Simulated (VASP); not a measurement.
# ZrPbO3 (P4/mmm) in VASP: further runs, part 3 of 3

VASP 6.6.1. The steps go on from the part before.

### 6 Single point, r2SCAN (strain +0.000 along x and y, -0.015 along z)

The input, POSCAR:

```
ZrPbO3
1.0
    4.1595502795      0.0000000000      0.0000000000
    0.0000000000      4.1595502795      0.0000000000
    0.0000000000      0.0000000000      4.0971570253
Zr Pb O
1 1 3
Direct
    0.0000000000      0.0000000000      0.0000000000
    0.5000000000      0.5000000000      0.5000000000
    0.5000000000      0.0000000000      0.0000000000
    0.0000000000      0.0000000000      0.5000000000
    0.0000000000      0.5000000000      0.0000000000
```

The input, INCAR.step1:

```
SYSTEM = ZrPbO3
PREC = Accurate ; ENCUT = 520
ISMEAR = 0 ; SIGMA = 0.05
LREAL = .FALSE. ; LASPH = .TRUE.
NELM = 100 ; NBANDS = 30
GGA = PE ; ALGO = Normal
EDIFF = 1E-4 ; LWAVE = .TRUE.
LCHARG = .FALSE.
```

The input, INCAR.step2:

```
SYSTEM = ZrPbO3
PREC = Accurate ; ENCUT = 520
EDIFF = 1E-6 ; ISMEAR = 0
SIGMA = 0.05 ; LREAL = .FALSE.
LASPH = .TRUE. ; NELM = 100
ALGO = Normal ; ISIF = 2
LWAVE = .FALSE. ; LCHARG = .FALSE.
METAGGA = R2SCAN ; LMIXTAU = .TRUE.
NBANDS = 30 ; ISTART = 1
```

The input, KPOINTS:

```
regular mesh
0
G
  6 6 6
  0 0 0
```

Potentials or basis: VASP PAW PBE potentials, release 64 (Zr_sv, Pb_d, O).

Started as:

```bash
$ cat potpaw_PBE.64/Zr_sv/POTCAR potpaw_PBE.64/Pb_d/POTCAR potpaw_PBE.64/O/POTCAR > POTCAR
$ cp INCAR.step1 INCAR
$ mpirun -np 1 vasp_std > vasp.out
$ cp INCAR.step2 INCAR
$ mpirun -np 1 vasp_std > vasp.out
```

OUTCAR:

```text
SYSTEM = ZrPbO3
   PREC = Accurate
   ENCUT = 520
   EDIFF = 1E-6
   ISMEAR = 0
   LREAL = .FALSE.
   LASPH = .TRUE.
   NELM = 100
   ISIF = 2
   METAGGA = R2SCAN
   ISTART = 1

 ion  position               nearest neighbor table
   1  0.000  0.000  0.000-   4 2.05   4 2.05   5 2.08   3 2.08   5 2.08   3 2.08   2 3.58   2 3.58
                             2 3.58   2 3.58   2 3.58   2 3.58   2 3.58   2 3.58
   2  0.500  0.500  0.500-   3 2.92   5 2.92   3 2.92   5 2.92   3 2.92   3 2.92   5 2.92   5 2.92
                             4 2.94   4 2.94   4 2.94   4 2.94   1 3.58   1 3.58   1 3.58   1 3.58
   3  0.500  0.000  0.000-   1 2.08   1 2.08   2 2.92   2 2.92   2 2.92   2 2.92
   4  0.000  0.000  0.500-   1 2.05   1 2.05   2 2.94   2 2.94   2 2.94   2 2.94
   5  0.000  0.500  0.000-   1 2.08   1 2.08   2 2.92   2 2.92   2 2.92   2 2.92

  LATTYP: Found a simple tetragonal cell.
 ALAT       =     4.1595502795
 C/A-ratio  =     0.9850000000

  Lattice vectors:

 A1 = (   4.1595502795,   0.0000000000,   0.0000000000)
 A2 = (   0.0000000000,   4.1595502795,   0.0000000000)
 A3 = (   0.0000000000,   0.0000000000,   4.0971570253)

Analysis of symmetry for initial positions (statically):
=====================================================================
 Subroutine PRICEL returns:
 Original cell was already a primitive cell.

 Routine SETGRP: Setting up the symmetry group for a
 simple tetragonal supercell.

 Subroutine GETGRP returns: Found 16 space group operations
 (whereof 16 operations were pure point group operations)
 out of a pool of 16 trial point group operations.

The static configuration has the point symmetry D_4h.

Analysis of symmetry for dynamics (positions and initial velocities):
=====================================================================
 Subroutine PRICEL returns:
 Original cell was already a primitive cell.

 Routine SETGRP: Setting up the symmetry group for a
 simple tetragonal supercell.

 Subroutine GETGRP returns: Found 16 space group operations
 (whereof 16 operations were pure point group operations)
 out of a pool of 16 trial point group operations.

The dynamic configuration has the point symmetry D_4h.

 Subroutine INISYM returns: Found 16 space group operations
 (whereof 16 operations are pure point group operations),
 and found     1 'primitive' translations

----------------------------------------------------------------------------------------

                                     Primitive cell

  volume of cell :      70.8884

  direct lattice vectors                    reciprocal lattice vectors
     4.159550280  0.000000000  0.000000000     0.240410605  0.000000000  0.000000000
     0.000000000  4.159550280  0.000000000     0.000000000  0.240410605  0.000000000
     0.000000000  0.000000000  4.097157025     0.000000000  0.000000000  0.244071680

  length of vectors
     4.159550280  4.159550280  4.097157025     0.240410605  0.240410605  0.244071680

  position of ions in fractional coordinates (direct lattice)
     0.000000000  0.000000000  0.000000000
     0.500000000  0.500000000  0.500000000
     0.500000000  0.000000000  0.000000000
     0.000000000  0.000000000  0.500000000
     0.000000000  0.500000000  0.000000000
[... 34 lines left out ...]

 Following reciprocal coordinates:
            Coordinates               Weight
  0.000000  0.000000  0.000000      1.000000
  0.166667  0.000000  0.000000      4.000000
  0.333333  0.000000  0.000000      4.000000
  0.500000  0.000000  0.000000      2.000000
  0.166667  0.166667  0.000000      4.000000
  0.333333  0.166667  0.000000      8.000000
[... 16 lines left out ...]
  0.333333  0.000000  0.333333      8.000000
  0.500000  0.000000  0.333333      4.000000
 [... further k-points ...]
   k-points           NKPTS =     40   k-points in BZ     NKDIM =     40   number of bands    NBANDS=     30
   number of dos      NEDOS =    301   number of ions     NIONS =      5
   total plane-waves  NPLWV =  30720
   dimension x,y,z NGX =    32 NGY =   32 NGZ =   30
   dimension x,y,z NGXF=    64 NGYF=   64 NGZF=   60
   ions per type =               1   1   3
   NGX,Y,Z   is equivalent  to a cutoff of  12.79, 12.79, 12.17 a.u.
   NGXF,Y,Z  is equivalent  to a cutoff of  25.58, 25.58, 24.35 a.u.
 SYSTEM =  ZrPbO3
   PREC   = accura    normal or accurate (medium, high low for compatibility)
   ISTART =      1    job   : 0-new  1-cont  2-samecut
   ICHARG =      0    charge: 1-file 2-atom 10-const
   ISPIN  =      1    spin polarized calculation?
   LNONCOLLINEAR =      F non collinear calculations
   LSORBIT =      F    spin-orbit coupling
   LASPH  =      T    aspherical Exc in radial PAW
   ENCUT  =  520.0 eV  38.22 Ry    6.18 a.u.   7.73  7.73  7.62*2*pi/ulx,y,z
   NELM   =    100;   NELMIN=  2; NELMDL=  0     # of ELM steps
   EDIFF  = 0.1E-05   stopping-criterion for ELM
   LREAL  =      F    real-space projection
   EDIFFG = 0.1E-04   stopping-criterion for IOM
   NSW    =      0    number of steps for IOM
   IBRION =     -1    ionic relax: 0-MD 1-quasi-New 2-CG
   NFREE  =      0    steps in history (QN), initial steepest desc. (CG)
   ISIF   =      2    stress and relaxation
   ISYM   =      2    0-nonsym 1-usesym 2-fastsym
   POTIM  = 0.5000    time-step for ionic-motion
   TEBEG  =    0.0;   TEEND  =   0.0 temperature during run
   PSTRESS=    0.0 pullay stress
   NELECT =      44.0000    total number of electrons
   NUPDOWN=      -1.0000    fix difference up-down
   EMIN   =  10.00;   EMAX   =-10.00  energy-range for DOS
   EFERMI =   0.00;   METHOD = LEGACY
   ISMEAR =     0;   SIGMA  =   0.05  broadening in eV -4-tet -1-fermi 0-gaus
   EFERMI_NEDOS =   21; number of points for ismear=-14 and -15
   IALGO  =     38    algorithm
   IMIX   =      4    mixing-type and parameters
     AMIX     =   0.40;   BMIX     =  1.00
     AMIX_MAG =   1.60;   BMIX_MAG =  1.00
  volume/ion in A,a.u.               =      14.18        95.68
  Fermi-wavevector in a.u.,A,eV,Ry     =   1.396477  2.638960 26.533393  1.950149
  Thomas-Fermi vector in A             =   2.519828
   LORBIT       =      0    0 simple, 1 ext, 2 COOP (PROOUT), +10 PAW based schemes
   METAGGA = R2SCAN    functional components
   LHFCALC =     F    Hartree Fock is set to
   AEXX    =    0.0000 exact exchange contribution
   IVDW    =     0    specifies the selected vdW correction
   LEPSILON=     F    determine dielectric tensor
   LRPA    =     F    only Hartree local field effects (RPA)
 non-spin polarized calculation
 Gauss-broadening in eV      SIGMA  =   0.05
  energy-cutoff  :      520.00
  volume of cell :       70.89
 maximum number of plane-waves:      1956
 NGX is ok and might be reduce to    32
   NGX = 15   NGY = 15   NGZ = 15

 number of electron      44.0000003 magnetization

 Free energy of the ion-electron system (eV)
  ---------------------------------------------------
  ext. energy  EPLUGINS =         0.00000000
  ---------------------------------------------------
  free energy    TOTEN  =      -110.34070192 eV

  energy without entropy =     -110.34070192  energy(sigma->0) =     -110.34070192

 E-fermi :   5.6901     XC(G=0): -11.6652

 val. band max:        5.3190322358   @ k =   0.0000   0.0000   0.5000
 cond. band min:       8.1066187578   @ k =   0.0000   0.0000   0.5000
 fundamental gap:      2.7875865220
 Fermi energy:         5.6901183519

 k-point     1 :       0.0000    0.0000    0.0000
  band No.  band energies     occupation
      1     -43.0682      2.00000
      2     -20.5675      2.00000
      3     -20.5397      2.00000
      4     -20.5397      2.00000
      5     -12.5096      2.00000
      6     -12.1023      2.00000
[... 781 lines left out ...]
     29      14.4990      0.00000
     30      18.0565      0.00000

 [... further k-points ...]

------------------------ aborting loop because EDIFF is reached ----------------------------------------

  FORCE on cell =-STRESS in cart. coord.  units (eV):
  Direction    XX          YY          ZZ          XY          YZ          ZX
  --------------------------------------------------------------------------------------
  -------------------------------------------------------------------------------------
  Total        0.7533558      0.7533558      2.4725283      0.0000000     -0.0000000      0.0000000
  in kB       17.0268898     17.0268898     55.8825855      0.0000000     -0.0000000      0.0000000
  external PRESSURE =      29.9787884 kB  Pullay stress =       0.0000000 kB

 VOLUME and BASIS-vectors are now :
 -----------------------------------------------------------------------------
  energy-cutoff  :      520.00
  volume of cell :       70.89
      direct lattice vectors                 reciprocal lattice vectors
     4.159550280  0.000000000  0.000000000     0.240410605  0.000000000  0.000000000
     0.000000000  4.159550280  0.000000000     0.000000000  0.240410605  0.000000000
     0.000000000  0.000000000  4.097157025     0.000000000  0.000000000  0.244071680

 POSITION                                       TOTAL-FORCE (eV/Angst)
 -----------------------------------------------------------------------------------
      0.00000      0.00000      0.00000         0.000000      0.000000      0.000000
      2.07978      2.07978      2.04858         0.000000      0.000000      0.000000
      2.07978      0.00000      0.00000         0.000000      0.000000      0.000000
      0.00000      0.00000      2.04858         0.000000      0.000000      0.000000
      0.00000      2.07978      0.00000         0.000000      0.000000      0.000000
 -----------------------------------------------------------------------------------
    total drift:                                0.000000      0.000000     -0.000000

  FREE ENERGIE OF THE ION-ELECTRON SYSTEM (eV)
  ---------------------------------------------------
  free  energy   TOTEN  =      -110.3407019161 eV

  energy  without entropy=     -110.3407019161  energy(sigma->0) =     -110.34070192
```

It took 3.9 min on 1 thread of AMD EPYC 7R13 (Zen 3), shared host; peak memory 0.2 GiB.

Results:

- Free energy: -110.3407 eV
- Pressure: 3.0 GPa
- Band gap on the k mesh: 2.79 eV

Caveat: the cell differs from its parent crystal (strain +0.000 along x and y, -0.015 along z); the PAW data sets were made with another functional, which shifts forces and pressure a little; spin-orbit coupling is left out, which moves the levels of the heavy elements.

### 7 The runs side by side

```csv
cell,gap on the mesh (eV),pressure (GPa)
"a = 4.035, b = 4.035, c = 4.222 Å, 5 atoms",2.73,9.6
"a = 4.035, b = 4.035, c = 4.284 Å, 5 atoms",2.66,7.1
"a = 4.160, b = 4.160, c = 4.035 Å, 5 atoms",2.69,6.1
"a = 4.097, b = 4.097, c = 4.160 Å, 5 atoms",2.85,5.9
"a = 4.160, b = 4.160, c = 4.097 Å, 5 atoms",2.79,3.0
```

Alike in all rows: task single point; level r2SCAN; potentials or basis VASP PAW PBE potentials, release 64 (Zr_sv, Pb_d, O); no spin polarisation; k mesh 6 × 6 × 6; cutoff (eV) 520; smearing gaussian 0.05 eV.

Caveats: the PAW data sets were made with another functional, which shifts forces and pressure a little; spin-orbit coupling is left out, which moves the levels of the heavy elements; the cell stands under pressure (at least some runs).

Absolute energies hang on the potentials; compare differences alone.
